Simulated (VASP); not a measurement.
# LiPt2 (Fd-3m) in VASP: single point with r2SCAN

Aim: the single point of LiPt2 with r2SCAN.

Program: VASP 6.6.1. These are calculated values, not measurements. Logs are shortened: lines on timing, memory, paths and dates and some standing lists are left out, and cuts for length are marked.

**1. The cell of the first run**

Symmetry: Fd-3m, No. 227, cubic system. Conventional cell: a = 7.600 Å, b = 7.600 Å, c = 7.600 Å, α = 90.00°, β = 90.00°, γ = 90.00°. Li (site symmetry -43m) has 12 Pt at 3.15 Å and 4 Li at 3.29 Å within 4.1 Å. Pt (site symmetry -3m) has 6 Pt at 2.69 Å and 6 Li at 3.15 Å within 3.5 Å.

**2. Single point, r2SCAN**

Contents of POSCAR:

```
LiPt2
1.0
    0.0000000000      3.8000000000      3.8000000000
    3.8000000000      0.0000000000      3.8000000000
    3.8000000000      3.8000000000      0.0000000000
Li Pt
2 4
Direct
    0.0000000000      0.0000000000      0.0000000000
    0.2500000000      0.2500000000      0.2500000000
    0.6250000000      0.6250000000      0.6250000000
    0.1250000000      0.6250000000      0.6250000000
    0.6250000000      0.6250000000      0.1250000000
    0.6250000000      0.1250000000      0.6250000000
```

Contents of INCAR.step1:

```
SYSTEM = LiPt2
PREC = Accurate ; ENCUT = 830
ISMEAR = 1 ; SIGMA = 0.15
LREAL = .FALSE. ; LASPH = .TRUE.
NELM = 120 ; NBANDS = 32
GGA = PE ; ALGO = Normal
EDIFF = 1E-5 ; LWAVE = .TRUE.
LCHARG = .FALSE. ; GGA_COMPAT = .FALSE.
```

Contents of INCAR.step2:

```
SYSTEM = LiPt2
PREC = Accurate ; ENCUT = 830
EDIFF = 1E-6 ; ISMEAR = 1
SIGMA = 0.15 ; LREAL = .FALSE.
LASPH = .TRUE. ; NELM = 120
ALGO = Normal ; ISIF = 2
LWAVE = .FALSE. ; LCHARG = .FALSE.
METAGGA = R2SCAN ; LMIXTAU = .TRUE.
NBANDS = 32 ; ISTART = 1
GGA_COMPAT = .FALSE.
```

Contents of KPOINTS:

```
regular mesh
0
G
  5 5 5
  0 0 0
```

Potentials or basis: VASP PAW PBE potentials, release 64 (Li_sv, Pt).

Command:

```bash
cat potpaw_PBE.64/Li_sv/POTCAR potpaw_PBE.64/Pt/POTCAR > POTCAR
cp INCAR.step1 INCAR
mpirun -np 1 vasp_std > vasp.out
cp INCAR.step2 INCAR
mpirun -np 1 vasp_std > vasp.out
```

OUTCAR:

```text
SYSTEM = LiPt2
   PREC = Accurate
   ENCUT = 830
   EDIFF = 1E-6
   ISMEAR = 1
   LREAL = .FALSE.
   LASPH = .TRUE.
   NELM = 120
   ISIF = 2
   METAGGA = R2SCAN
   ISTART = 1

 ion  position               nearest neighbor table
   1  0.000  0.000  0.000-
   2  0.250  0.250  0.250-
   3  0.625  0.625  0.625-   4 2.69   5 2.69   6 2.69   5 2.69   6 2.69   4 2.69
   4  0.125  0.625  0.625-   3 2.69   5 2.69   6 2.69   3 2.69   5 2.69   6 2.69
   5  0.625  0.625  0.125-   3 2.69   3 2.69   4 2.69   6 2.69   6 2.69   4 2.69
   6  0.625  0.125  0.625-   3 2.69   5 2.69   3 2.69   4 2.69   5 2.69   4 2.69

  LATTYP: Found a face centered cubic cell.
 ALAT       =     7.6000000000

  Lattice vectors:

 A1 = (   0.0000000000,   3.8000000000,   3.8000000000)
 A2 = (   3.8000000000,   0.0000000000,   3.8000000000)
 A3 = (   3.8000000000,   3.8000000000,   0.0000000000)

Analysis of symmetry for initial positions (statically):
=====================================================================
 Subroutine PRICEL returns:
 Original cell was already a primitive cell.

 Routine SETGRP: Setting up the symmetry group for a
 face centered cubic supercell.

 Subroutine GETGRP returns: Found 48 space group operations
 (whereof 24 operations were pure point group operations)
 out of a pool of 48 trial point group operations.

The static configuration has the point symmetry T_d .
 The point group associated with its full space group is O_h .

Analysis of symmetry for dynamics (positions and initial velocities):
=====================================================================
 Subroutine PRICEL returns:
 Original cell was already a primitive cell.

 Routine SETGRP: Setting up the symmetry group for a
 face centered cubic supercell.

 Subroutine GETGRP returns: Found 48 space group operations
 (whereof 24 operations were pure point group operations)
 out of a pool of 48 trial point group operations.

The dynamic configuration has the point symmetry T_d .
 The point group associated with its full space group is O_h .

 Subroutine INISYM returns: Found 48 space group operations
 (whereof 24 operations are pure point group operations),
 and found     1 'primitive' translations

----------------------------------------------------------------------------------------

                                     Primitive cell

  volume of cell :     109.7440

  direct lattice vectors                    reciprocal lattice vectors
     0.000000000  3.800000000  3.800000000    -0.131578947  0.131578947  0.131578947
     3.800000000  0.000000000  3.800000000     0.131578947 -0.131578947  0.131578947
     3.800000000  3.800000000  0.000000000     0.131578947  0.131578947 -0.131578947

  length of vectors
     5.374011537  5.374011537  5.374011537     0.227901422  0.227901422  0.227901422

  position of ions in fractional coordinates (direct lattice)
     0.000000000  0.000000000  0.000000000
     0.250000000  0.250000000  0.250000000
     0.625000000  0.625000000  0.625000000
     0.125000000  0.625000000  0.625000000
     0.625000000  0.625000000  0.125000000
     0.625000000  0.125000000  0.625000000

  ion indices of the primitive-cell ions
   primitive index   ion index
                 1           1
                 2           2
                 3           3
                 4           4
                 5           5
                 6           6

----------------------------------------------------------------------------------------

 KPOINTS: regular mesh

Automatic generation of k-mesh.
 Grid dimensions read from file:
 generate k-points for:    5    5    5

 Generating k-lattice:

  Cartesian coordinates                     Fractional coordinates (reciprocal lattice)
    -0.026315789  0.026315789  0.026315789     0.200000000  0.000000000  0.000000000
     0.026315789 -0.026315789  0.026315789     0.000000000  0.200000000  0.000000000
     0.026315789  0.026315789 -0.026315789     0.000000000  0.000000000  0.200000000

  Length of vectors
     0.045580284  0.045580284  0.045580284

  Shift w.r.t. Gamma in fractional coordinates (k-lattice)
     0.000000000  0.000000000  0.000000000

 Subroutine IBZKPT returns following result:
 ===========================================

 Found     10 irreducible k-points:

 Following reciprocal coordinates:
            Coordinates               Weight
  0.000000  0.000000  0.000000      1.000000
  0.200000  0.000000  0.000000      8.000000
  0.400000  0.000000  0.000000      8.000000
  0.200000  0.200000  0.000000      6.000000
  0.400000  0.200000  0.000000     24.000000
 -0.400000  0.200000  0.000000     24.000000
 -0.200000  0.200000  0.000000     12.000000
  0.400000  0.400000  0.000000      6.000000
 -0.400000  0.400000  0.000000     12.000000
 -0.400000  0.400000  0.200000     24.000000
   k-points           NKPTS =     10   k-points in BZ     NKDIM =     10   number of bands    NBANDS=     32
   number of dos      NEDOS =    301   number of ions     NIONS =      6
   total plane-waves  NPLWV = 125000
   dimension x,y,z NGX =    50 NGY =   50 NGZ =   50
   dimension x,y,z NGXF=   100 NGYF=  100 NGZF=  100
   ions per type =               2   4
   NGX,Y,Z   is equivalent  to a cutoff of  15.47, 15.47, 15.47 a.u.
   NGXF,Y,Z  is equivalent  to a cutoff of  30.94, 30.94, 30.94 a.u.
 SYSTEM =  LiPt2
   PREC   = accura    normal or accurate (medium, high low for compatibility)
   ISTART =      1    job   : 0-new  1-cont  2-samecut
   ICHARG =      0    charge: 1-file 2-atom 10-const
   ISPIN  =      1    spin polarized calculation?
   LNONCOLLINEAR =      F non collinear calculations
   LSORBIT =      F    spin-orbit coupling
   LASPH  =      T    aspherical Exc in radial PAW
   ENCUT  =  830.0 eV  61.00 Ry    7.81 a.u.  12.62 12.62 12.62*2*pi/ulx,y,z
   NELM   =    120;   NELMIN=  2; NELMDL=  0     # of ELM steps
   EDIFF  = 0.1E-05   stopping-criterion for ELM
   LREAL  =      F    real-space projection
   EDIFFG = 0.1E-04   stopping-criterion for IOM
   NSW    =      0    number of steps for IOM
   IBRION =     -1    ionic relax: 0-MD 1-quasi-New 2-CG
   NFREE  =      0    steps in history (QN), initial steepest desc. (CG)
   ISIF   =      2    stress and relaxation
   ISYM   =      2    0-nonsym 1-usesym 2-fastsym
   POTIM  = 0.5000    time-step for ionic-motion
   TEBEG  =    0.0;   TEEND  =   0.0 temperature during run
   PSTRESS=    0.0 pullay stress
   NELECT =      46.0000    total number of electrons
   NUPDOWN=      -1.0000    fix difference up-down
   EMIN   =  10.00;   EMAX   =-10.00  energy-range for DOS
   EFERMI =   0.00;   METHOD = LEGACY
   ISMEAR =     1;   SIGMA  =   0.15  broadening in eV -4-tet -1-fermi 0-gaus
   EFERMI_NEDOS =   21; number of points for ismear=-14 and -15
   IALGO  =     38    algorithm
   IMIX   =      4    mixing-type and parameters
     AMIX     =   0.40;   BMIX     =  1.00
     AMIX_MAG =   1.60;   BMIX_MAG =  1.00
  volume/ion in A,a.u.               =      18.29       123.43
  Fermi-wavevector in a.u.,A,eV,Ry     =   1.225182  2.315258 20.423301  1.501070
  Thomas-Fermi vector in A             =   2.360229
   LORBIT       =      0    0 simple, 1 ext, 2 COOP (PROOUT), +10 PAW based schemes
   METAGGA = R2SCAN    functional components
   LHFCALC =     F    Hartree Fock is set to
   AEXX    =    0.0000 exact exchange contribution
   IVDW    =     0    specifies the selected vdW correction
   LEPSILON=     F    determine dielectric tensor
   LRPA    =     F    only Hartree local field effects (RPA)
 non-spin polarized calculation
 Methfessel and Paxton  Order N= 1 SIGMA  =   0.15
  energy-cutoff  :      830.00
  volume of cell :      109.74
 maximum number of plane-waves:      5977
   NGX = 25   NGY = 25   NGZ = 25

 number of electron      46.0000002 magnetization

 Free energy of the ion-electron system (eV)
  ---------------------------------------------------
  ext. energy  EPLUGINS =         0.00000000
  ---------------------------------------------------
  free energy    TOTEN  =      -213.16500339 eV

  energy without entropy =     -213.15878313  energy(sigma->0) =     -213.16292997

 E-fermi :   5.2400     XC(G=0): -11.2411

 val. band max:        5.2283601742   @ k =  -0.4000   0.4000   0.2000
 cond. band min:       5.3545363878   @ k =   0.2000   0.0000   0.0000
 fundamental gap:      0.1261762136
 Fermi energy:         5.2399591235

 k-point     1 :       0.0000    0.0000    0.0000
  band No.  band energies     occupation
      1     -42.3739      2.00000
      2     -42.3695      2.00000
      3      -3.3909      2.00000
      4      -0.3565      2.00000
      5      -0.3125      2.00000
      6      -0.3125      2.00000
[... 24 lines left out ...]
     31      11.5418      0.00000
     32      11.5418      0.00000

 k-point     2 :       0.2000    0.0000    0.0000
  band No.  band energies     occupation
      1     -42.3736      2.00000
      2     -42.3699      2.00000
      3      -3.0489      2.00000
      4      -0.2154      2.00000
      5      -0.1047      2.00000
      6      -0.0884      2.00000
[... 24 lines left out ...]
     31      11.9580      0.00000
     32      12.6056      0.00000

 k-point     3 :       0.4000    0.0000    0.0000
  band No.  band energies     occupation
      1     -42.3729      2.00000
      2     -42.3705      2.00000
      3      -2.3723      2.00000
      4       0.2283      2.00000
      5       0.2717      2.00000
      6       0.2717      2.00000
[... 24 lines left out ...]
     31      13.2579      0.00000
     32      13.2579      0.00000

 k-point     4 :       0.2000    0.2000    0.0000
  band No.  band energies     occupation
      1     -42.3735      2.00000
      2     -42.3700      2.00000
      3      -2.9133      2.00000
      4      -0.2641      2.00000
      5      -0.0170      2.00000
      6       0.0355      2.00000
[... 24 lines left out ...]
     31      12.8671      0.00000
     32      12.9470      0.00000

 k-point     5 :       0.4000    0.2000    0.0000
  band No.  band energies     occupation
      1     -42.3729      2.00000
      2     -42.3706      2.00000
      3      -2.2372      2.00000
      4      -0.1157      2.00000
      5       0.4361      2.00000
      6       0.4555      2.00000
[... 24 lines left out ...]
     31      13.5274      0.00000
     32      14.3695      0.00000

 k-point     6 :      -0.4000    0.2000    0.0000
  band No.  band energies     occupation
      1     -42.3725      2.00000
      2     -42.3709      2.00000
      3      -1.8978      2.00000
      4       0.2065      2.00000
      5       0.5678      2.00000
      6       0.6741      2.00000
[... 24 lines left out ...]
     31      12.8905      0.00000
     32      13.4705      0.00000

 k-point     7 :      -0.2000    0.2000    0.0000
  band No.  band energies     occupation
      1     -42.3731      2.00000
      2     -42.3703      2.00000
      3      -2.5342      2.00000
      4      -0.1035      2.00000
      5       0.2040      2.00000
      6       0.2923      2.00000
[... 24 lines left out ...]
     31      12.3348      0.00000
     32      13.6663      0.00000

 k-point     8 :       0.4000    0.4000    0.0000
  band No.  band energies     occupation
      1     -42.3724      2.00000
      2     -42.3710      2.00000
      3      -1.6294      2.00000
      4      -0.4227      2.00000
      5       0.7491      2.00000
      6       0.9311      2.00000
[... 24 lines left out ...]
     31      14.0928      0.00000
     32      15.4176      0.00000

 k-point     9 :      -0.4000    0.4000    0.0000
  band No.  band energies     occupation
      1     -42.3719      2.00000
      2     -42.3715      2.00000
      3      -1.1311      2.00000
      4      -0.5279      2.00000
      5       0.8085      2.00000
      6       0.8705      2.00000
[... 24 lines left out ...]
     31      13.5591      0.00000
     32      14.6438      0.00000

 k-point    10 :      -0.4000    0.4000    0.2000
  band No.  band energies     occupation
      1     -42.3722      2.00000
      2     -42.3712      2.00000
      3      -1.4782      2.00000
      4      -0.2290      2.00000
      5       0.6660      2.00000
      6       0.9055      2.00000
[... 24 lines left out ...]
     31      14.1099      0.00000
     32      14.5477      0.00000

------------------------ aborting loop because EDIFF is reached ----------------------------------------

  FORCE on cell =-STRESS in cart. coord.  units (eV):
  Direction    XX          YY          ZZ          XY          YZ          ZX
  --------------------------------------------------------------------------------------
  -------------------------------------------------------------------------------------
  Total       -7.0851290     -7.0851290     -7.0851290      0.0000000      0.0000000     -0.0000000
  in kB     -103.4373919   -103.4373919   -103.4373919      0.0000000      0.0000000     -0.0000000
  external PRESSURE =    -103.4373919 kB  Pullay stress =       0.0000000 kB

 VOLUME and BASIS-vectors are now :
 -----------------------------------------------------------------------------
  energy-cutoff  :      830.00
  volume of cell :      109.74
      direct lattice vectors                 reciprocal lattice vectors
     0.000000000  3.800000000  3.800000000    -0.131578947  0.131578947  0.131578947
     3.800000000  0.000000000  3.800000000     0.131578947 -0.131578947  0.131578947
     3.800000000  3.800000000  0.000000000     0.131578947  0.131578947 -0.131578947

 POSITION                                       TOTAL-FORCE (eV/Angst)
 -----------------------------------------------------------------------------------
      0.00000      0.00000      0.00000        -0.000000     -0.000000     -0.000000
      1.90000      1.90000      1.90000         0.000000      0.000000      0.000000
      4.75000      4.75000      4.75000        -0.000000      0.000000      0.000000
      4.75000      2.85000      2.85000        -0.000000      0.000000      0.000000
      2.85000      2.85000      4.75000        -0.000000      0.000000      0.000000
      2.85000      4.75000      2.85000        -0.000000      0.000000      0.000000
 -----------------------------------------------------------------------------------
    total drift:                               -0.000000     -0.000000      0.000000

  FREE ENERGIE OF THE ION-ELECTRON SYSTEM (eV)
  ---------------------------------------------------
  free  energy   TOTEN  =      -213.1650033867 eV

  energy  without entropy=     -213.1587831259  energy(sigma->0) =     -213.16292997
```

It took 6.4 min on 1 thread of Intel Xeon 8481C, shared host; peak memory 0.41 GiB.

Results:

```yaml
Free_energy: -213.1650 eV
Pressure: -10.3 GPa
Band_gap_on_the_k_mesh: zero (bands 23 and 24 overlap by 2.05 eV)
```

Caveat: the cell stands under tension; the PAW data sets were made with another functional, which shifts forces and pressure a little; spin-orbit coupling is left out, which moves the levels of the heavy elements.

The gap in the log of VASP goes by the Fermi energy; the results here count the filled bands.